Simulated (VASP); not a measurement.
A run of VASP 6.6.1:

INCAR

```
SYSTEM = TlS
PREC = Accurate
ENCUT = 900
EDIFF = 1E-8
ISMEAR = 0
SIGMA = 0.02
LREAL = .FALSE.
LASPH = .TRUE.
NELM = 100
ALGO = Normal
ISIF = 2
LWAVE = .FALSE.
LCHARG = .FALSE.
GGA = PE
ADDGRID = .FALSE.
```

File KPOINTS:

```
Automatic mesh
0
G
  9 9 9
  0 0 0
```

File POSCAR:

```
TlS
1.0
    3.5956350000      0.0000000000      0.0000000000
    0.0000000000      3.5956350000      0.0000000000
    0.0000000000      0.0000000000      3.5956350000
Tl S
1 1
Direct
    0.5000000000      0.5000000000      0.5000000000
    0.0000000000      0.0000000000      0.0000000000
```

Potentials or basis: VASP PAW PBE potentials, release 64 (Tl_d, S).

The run is started by

```bash
$ cat potpaw_PBE.64/Tl_d/POTCAR potpaw_PBE.64/S/POTCAR > POTCAR
$ mpirun -np 1 vasp_std > vasp.out
```

Hardware: 1 thread of Intel(R) Xeon(R) Platinum 8488C (Sapphire Rapids) (shared host).

**Question.** How long does it take, and how much memory?

**Answer.** Run time: 36 s on 1 thread of Intel(R) Xeon(R) Platinum 8488C (Sapphire Rapids) (shared host), peak memory 0.23 GiB. Counts: scf iterations 19, k points 35.
